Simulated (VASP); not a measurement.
# KTaS2 (R3m) in VASP: single point with PBE

Aim: the single point of KTaS2 with PBE.

Everything below comes from runs of VASP 6.6.1. Logs are shortened: lines on timing, memory, paths and dates and some standing lists are left out, and cuts for length are marked.

## (1) The cell of the first run

Symmetry: R3m, No. 160, trigonal system. Conventional cell: a = 3.523 Å, b = 3.523 Å, c = 23.020 Å, α = 90.00°, β = 90.00°, γ = 120.00°. Within 3.3 Å of Ta (site symmetry 3m) lie 6 S at 2.52 to 2.53 Å. Within 4.0 Å of K (site symmetry 3m) lie 6 S at 3.07 to 3.13 Å and 6 K at 3.52 Å and 1 Ta at 3.88 Å. Within 3.3 Å of S (site symmetry 3m) lie 3 Ta at 2.52 Å and 3 K at 3.07 Å. S (site symmetry 3m) has 3 Ta at 2.53 Å and 3 K at 3.13 Å within 3.3 Å.

## (2) Single point, PBE

Input file INCAR:

```
  PREC = Accurate
  ENCUT = 520
  EDIFF = 1E-7
  ISMEAR = -1
  SIGMA = 0.05
  LREAL = False
  LASPH = True
  NELM = 100
  ALGO = Normal
  ISIF = 2
  LWAVE = False
  LCHARG = False
  GGA = PE
  NBANDS = 24
```

Input file KPOINTS:

```
regular mesh
0
Gamma
  7 7 7
```

Input file POSCAR:

```
KTaS2
1.0
    1.7616278375      1.0170763062      7.6733388184
   -1.7616278375      1.0170763062      7.6733388184
    0.0000000000     -2.0341526124      7.6733388184
Ta K S
1 1 2
Direct
   -0.0022990555     -0.0022990555     -0.0022990555
    0.1664619376      0.1664619376      0.1664619376
    0.5993960861      0.5993960861      0.5993960861
    0.3964410319      0.3964410319      0.3964410319
```

Potentials or basis: VASP PAW PBE potentials, release 64 (Ta_pv, K_sv, S).

Command:

```bash
$ cat potpaw_PBE.64/Ta_pv/POTCAR potpaw_PBE.64/K_sv/POTCAR potpaw_PBE.64/S/POTCAR > POTCAR
$ mpirun -np 1 vasp_std > vasp.out
```

OUTCAR:

```text
PREC = Accurate
   ENCUT = 520
   EDIFF = 1E-7
   ISMEAR = -1
   LREAL = False
   LASPH = True
   NELM = 100
   ISIF = 2
   GGA = PE

 ion  position               nearest neighbor table
   1  0.998  0.998  0.998-   3 2.52   3 2.52   3 2.52   4 2.53   4 2.53   4 2.53
   2  0.166  0.166  0.166-   3 3.07   3 3.07   3 3.07   4 3.13   4 3.13   4 3.13
   3  0.599  0.599  0.599-   1 2.52   1 2.52   1 2.52   2 3.07   2 3.07   2 3.07
   4  0.396  0.396  0.396-   1 2.53   1 2.53   1 2.53   2 3.13   2 3.13   2 3.13

  LATTYP: Found a trigonal (rhomboedric) cell.
 ALAT       =     7.9383817918
 COS(alpha) =     0.9015094959

  Lattice vectors:

 A1 = (   1.7616278375,   1.0170763062,   7.6733388184)
 A2 = (  -1.7616278375,   1.0170763062,   7.6733388184)
 A3 = (   0.0000000000,  -2.0341526124,   7.6733388184)

Analysis of symmetry for initial positions (statically):
=====================================================================
 Subroutine PRICEL returns:
 Original cell was already a primitive cell.

 Routine SETGRP: Setting up the symmetry group for a
 trigonal (rhombohedral) supercell.

 Subroutine GETGRP returns: Found  6 space group operations
 (whereof  6 operations were pure point group operations)
 out of a pool of 12 trial point group operations.

The static configuration has the point symmetry C_3v.

Analysis of symmetry for dynamics (positions and initial velocities):
=====================================================================
 Subroutine PRICEL returns:
 Original cell was already a primitive cell.

 Routine SETGRP: Setting up the symmetry group for a
 trigonal (rhombohedral) supercell.

 Subroutine GETGRP returns: Found  6 space group operations
 (whereof  6 operations were pure point group operations)
 out of a pool of 12 trial point group operations.

The dynamic configuration has the point symmetry C_3v.

 Subroutine INISYM returns: Found  6 space group operations
 (whereof  6 operations are pure point group operations),
 and found     1 'primitive' translations

----------------------------------------------------------------------------------------

                                     Primitive cell

  volume of cell :      82.4904

  direct lattice vectors                    reciprocal lattice vectors
     1.761627838  1.017076306  7.673338818     0.283828394  0.163868400  0.043440455
    -1.761627838  1.017076306  7.673338818    -0.283828394  0.163868400  0.043440455
     0.000000000 -2.034152612  7.673338818     0.000000000 -0.327736799  0.043440455

  length of vectors
     7.938381792  7.938381792  7.938381792     0.330603211  0.330603211  0.330603211

  position of ions in fractional coordinates (direct lattice)
     0.997700944  0.997700944  0.997700944
     0.166461938  0.166461938  0.166461938
     0.599396086  0.599396086  0.599396086
     0.396441032  0.396441032  0.396441032

  ion indices of the primitive-cell ions
   primitive index   ion index
                 1           1
                 2           2
                 3           3
                 4           4

----------------------------------------------------------------------------------------

 KPOINTS: regular mesh

Automatic generation of k-mesh.
 Grid dimensions read from file:
 generate k-points for:    7    7    7

 Generating k-lattice:

  Cartesian coordinates                     Fractional coordinates (reciprocal lattice)
     0.040546913  0.023409771  0.006205779     0.142857143  0.000000000  0.000000000
    -0.040546913  0.023409771  0.006205779     0.000000000  0.142857143  0.000000000
     0.000000000 -0.046819543  0.006205779     0.000000000  0.000000000  0.142857143

  Length of vectors
     0.047229030  0.047229030  0.047229030

  Shift w.r.t. Gamma in fractional coordinates (k-lattice)
     0.000000000  0.000000000  0.000000000

 Subroutine IBZKPT returns following result:
 ===========================================

 Found     44 irreducible k-points:

 Following reciprocal coordinates:
            Coordinates               Weight
  0.000000  0.000000  0.000000      1.000000
  0.142857  0.000000  0.000000      6.000000
  0.285714 -0.000000 -0.000000      6.000000
  0.428571 -0.000000  0.000000      6.000000
  0.142857  0.142857  0.000000      6.000000
  0.285714  0.142857  0.000000     12.000000
[... 16 lines left out ...]
  0.285714  0.285714  0.142857      6.000000
  0.428571  0.285714  0.142857     12.000000
 [... further k-points ...]
   k-points           NKPTS =     44   k-points in BZ     NKDIM =     44   number of bands    NBANDS=     24
   number of dos      NEDOS =    301   number of ions     NIONS =      4
   total plane-waves  NPLWV = 216000
   dimension x,y,z NGX =    60 NGY =   60 NGZ =   60
   dimension x,y,z NGXF=   120 NGYF=  120 NGZF=  120
   ions per type =               1   1   2
   NGX,Y,Z   is equivalent  to a cutoff of  12.57, 12.57, 12.57 a.u.
   NGXF,Y,Z  is equivalent  to a cutoff of  25.13, 25.13, 25.13 a.u.
 SYSTEM =  unknown system
   PREC   = accura    normal or accurate (medium, high low for compatibility)
   ISTART =      0    job   : 0-new  1-cont  2-samecut
   ICHARG =      2    charge: 1-file 2-atom 10-const
   ISPIN  =      1    spin polarized calculation?
   LNONCOLLINEAR =      F non collinear calculations
   LSORBIT =      F    spin-orbit coupling
   LASPH  =      T    aspherical Exc in radial PAW
   ENCUT  =  520.0 eV  38.22 Ry    6.18 a.u.  14.76 14.76 14.76*2*pi/ulx,y,z
   NELM   =    100;   NELMIN=  2; NELMDL= -5     # of ELM steps
   EDIFF  = 0.1E-06   stopping-criterion for ELM
   LREAL  =      F    real-space projection
   EDIFFG = 0.1E-05   stopping-criterion for IOM
   NSW    =      0    number of steps for IOM
   IBRION =     -1    ionic relax: 0-MD 1-quasi-New 2-CG
   NFREE  =      0    steps in history (QN), initial steepest desc. (CG)
   ISIF   =      2    stress and relaxation
   ISYM   =      2    0-nonsym 1-usesym 2-fastsym
   POTIM  = 0.5000    time-step for ionic-motion
   TEBEG  =    0.0;   TEEND  =   0.0 temperature during run
   PSTRESS=    0.0 pullay stress
   NELECT =      32.0000    total number of electrons
   NUPDOWN=      -1.0000    fix difference up-down
   EMIN   =  10.00;   EMAX   =-10.00  energy-range for DOS
   EFERMI =   0.00;   METHOD = LEGACY
   ISMEAR =    -1;   SIGMA  =   0.05  broadening in eV -4-tet -1-fermi 0-gaus
   EFERMI_NEDOS =   21; number of points for ismear=-14 and -15
   IALGO  =     38    algorithm
   IMIX   =      4    mixing-type and parameters
     AMIX     =   0.40;   BMIX     =  1.00
     AMIX_MAG =   1.60;   BMIX_MAG =  1.00
  volume/ion in A,a.u.               =      20.62       139.17
  Fermi-wavevector in a.u.,A,eV,Ry     =   1.193962  2.256260 19.395710  1.425544
  Thomas-Fermi vector in A             =   2.329963
   LORBIT       =      0    0 simple, 1 ext, 2 COOP (PROOUT), +10 PAW based schemes
   GGA     = PE    functional components
   LHFCALC =     F    Hartree Fock is set to
   AEXX    =    0.0000 exact exchange contribution
   IVDW    =     0    specifies the selected vdW correction
   LEPSILON=     F    determine dielectric tensor
   LRPA    =     F    only Hartree local field effects (RPA)
 non-spin polarized calculation
  energy-cutoff  :      520.00
  volume of cell :       82.49
 maximum number of plane-waves:      2263
   NGX = 29   NGY = 29   NGZ = 29

 number of electron      32.0000001 magnetization

 Free energy of the ion-electron system (eV)
  ---------------------------------------------------
  ext. energy  EPLUGINS =         0.00000000
  ---------------------------------------------------
  free energy    TOTEN  =       -25.07520669 eV

  energy without entropy =      -25.06438371  energy(sigma->0) =      -25.06979520

 E-fermi :   5.6494     XC(G=0): -10.0478

 val. band max:        5.6340890760   @ k =   0.4286   0.2857   0.1429
 cond. band min:       5.6665359005   @ k =   0.2857   0.1429   0.1429
 fundamental gap:      0.0324468245
 Fermi energy:         5.6493765340

 k-point     1 :       0.0000    0.0000    0.0000
  band No.  band energies     occupation
      1     -29.9701      2.00000
      2     -29.9701      2.00000
      3     -29.8759      2.00000
      4     -26.2966      2.00000
      5     -10.0957      2.00000
      6      -9.5206      2.00000
[... 16 lines left out ...]
     23       9.8839      0.00000
     24      10.8114      0.00000

 k-point     2 :       0.1429    0.0000    0.0000
  band No.  band energies     occupation
      1     -30.0025      2.00000
      2     -29.9777      2.00000
      3     -29.8699      2.00000
      4     -26.2780      2.00000
      5     -10.0300      2.00000
      6      -9.7361      2.00000
[... 16 lines left out ...]
     23      10.4648      0.00000
     24      11.0494      0.00000

 k-point     3 :       0.2857   -0.0000   -0.0000
  band No.  band energies     occupation
      1     -30.0742      2.00000
      2     -29.9945      2.00000
      3     -29.8563      2.00000
      4     -26.2358      2.00000
      5     -10.0621      2.00000
      6      -9.8538      2.00000
[... 16 lines left out ...]
     23      10.5670      0.00000
     24      11.3634      0.00000

 k-point     4 :       0.4286   -0.0000    0.0000
  band No.  band energies     occupation
      1     -30.1309      2.00000
      2     -30.0080      2.00000
      3     -29.8454      2.00000
      4     -26.2016      2.00000
      5     -10.2971      2.00000
      6      -9.6959      2.00000
[... 16 lines left out ...]
     23       9.7274      0.00000
     24      11.4460      0.00000

 k-point     5 :       0.1429    0.1429    0.0000
  band No.  band energies     occupation
      1     -30.0025      2.00000
      2     -29.9777      2.00000
      3     -29.8699      2.00000
      4     -26.2780      2.00000
      5     -10.0424      2.00000
      6      -9.7321      2.00000
[... 16 lines left out ...]
     23      10.6363      0.00000
     24      10.8634      0.00000

 k-point     6 :       0.2857    0.1429    0.0000
  band No.  band energies     occupation
      1     -30.0498      2.00000
      2     -29.9945      2.00000
      3     -29.8601      2.00000
      4     -26.2476      2.00000
      5      -9.9644      2.00000
      6      -9.9007      2.00000
[... 16 lines left out ...]
     23      11.2688      0.00000
     24      11.6800      0.00000
[... 379 lines left out ...]
 k-point    21 :      -0.2857    0.1429    0.1429
  band No.  band energies     occupation
      1     -30.1309      2.00000
      2     -30.0080      2.00000
      3     -29.8454      2.00000
      4     -26.2016      2.00000
      5     -10.3001      2.00000
      6      -9.6917      2.00000
[... 16 lines left out ...]
     23       9.5036      0.00000
     24      11.4575      0.00000

 k-point    22 :      -0.1429    0.1429    0.1429
  band No.  band energies     occupation
      1     -30.0742      2.00000
      2     -29.9945      2.00000
      3     -29.8563      2.00000
      4     -26.2358      2.00000
      5     -10.0648      2.00000
      6      -9.8450      2.00000
[... 16 lines left out ...]
     23      10.7029      0.00000
     24      11.4237      0.00000

 k-point    23 :       0.2857    0.2857    0.1429
  band No.  band energies     occupation
      1     -30.0025      2.00000
      2     -29.9777      2.00000
      3     -29.8699      2.00000
      4     -26.2779      2.00000
      5     -10.1121      2.00000
      6      -9.7128      2.00000
[... 16 lines left out ...]
     23      10.6363      0.00000
     24      11.0295      0.00000

 k-point    24 :       0.4286    0.2857    0.1429
  band No.  band energies     occupation
      1     -30.0498      2.00000
      2     -29.9945      2.00000
      3     -29.8601      2.00000
      4     -26.2476      2.00000
      5      -9.9739      2.00000
      6      -9.9168      2.00000
[... 16 lines left out ...]
     23      10.8168      0.00000
     24      11.6230      0.00000

 [... further k-points ...]

------------------------ aborting loop because EDIFF is reached ----------------------------------------

  FORCE on cell =-STRESS in cart. coord.  units (eV):
  Direction    XX          YY          ZZ          XY          YZ          ZX
  --------------------------------------------------------------------------------------
  -------------------------------------------------------------------------------------
  Total        0.0149585      0.0149585      0.0568943      0.0000000      0.0000000      0.0000000
  in kB        0.2905325      0.2905325      1.1050347      0.0000000      0.0000000      0.0000000
  external PRESSURE =       0.5620332 kB  Pullay stress =       0.0000000 kB

 VOLUME and BASIS-vectors are now :
 -----------------------------------------------------------------------------
  energy-cutoff  :      520.00
  volume of cell :       82.49
      direct lattice vectors                 reciprocal lattice vectors
     1.761627838  1.017076306  7.673338818     0.283828394  0.163868400  0.043440455
    -1.761627838  1.017076306  7.673338818    -0.283828394  0.163868400  0.043440455
     0.000000000 -2.034152612  7.673338818     0.000000000 -0.327736799  0.043440455

 POSITION                                       TOTAL-FORCE (eV/Angst)
 -----------------------------------------------------------------------------------
      0.00000      0.00000     22.96709         0.000000      0.000000     -0.000664
      0.00000      0.00000      3.83196         0.000000      0.000000     -0.003649
      0.00000      0.00000     13.79811         0.000000      0.000000      0.007672
      0.00000      0.00000      9.12608         0.000000      0.000000     -0.003359
 -----------------------------------------------------------------------------------
    total drift:                               -0.000000     -0.000000     -0.000327

  FREE ENERGIE OF THE ION-ELECTRON SYSTEM (eV)
  ---------------------------------------------------
  free  energy   TOTEN  =       -25.0752066884 eV

  energy  without entropy=      -25.0643837062  energy(sigma->0) =      -25.06979520
```

It took 12 min on 1 thread of AMD EPYC 7R43 (Zen 3), shared host; peak memory 0.45 GiB.

What came out:

```
Free energy            : -25.0752 eV
Pressure               : 0.1 GPa
Largest force          : 0.008 eV/Å
Band gap on the k mesh : zero (band 16 reaches 5.96 eV, above the bottom of band 17 at 5.33 eV)
```

Forces on the atoms (eV/Å):
```
Ta   0.000  0.000 -0.001
K    0.000  0.000 -0.004
S    0.000  0.000  0.008
S    0.000  0.000 -0.003
```

Stress tensor (GPa, compression positive):
```
0.03 0.00 0.00
0.00 0.03 0.00
0.00 0.00 0.11
```

Levels at points of the mesh, in eV from the Fermi level:
| k point | band 12 | band 13 | band 14 | band 15 | band 16 | band 17 | band 18 | band 19 | band 20 | band 21 |
| --- | --- | --- | --- | --- | --- | --- | --- | --- | --- | --- |
| (0.00, 0.00, 0.00) | -4.53 | -3.34 | -2.04 | -2.04 | -0.75 | -0.31 | -0.31 | 1.63 | 2.83 | 2.83 |

Caveat: spin-orbit coupling is left out, which moves the levels of the heavy elements.
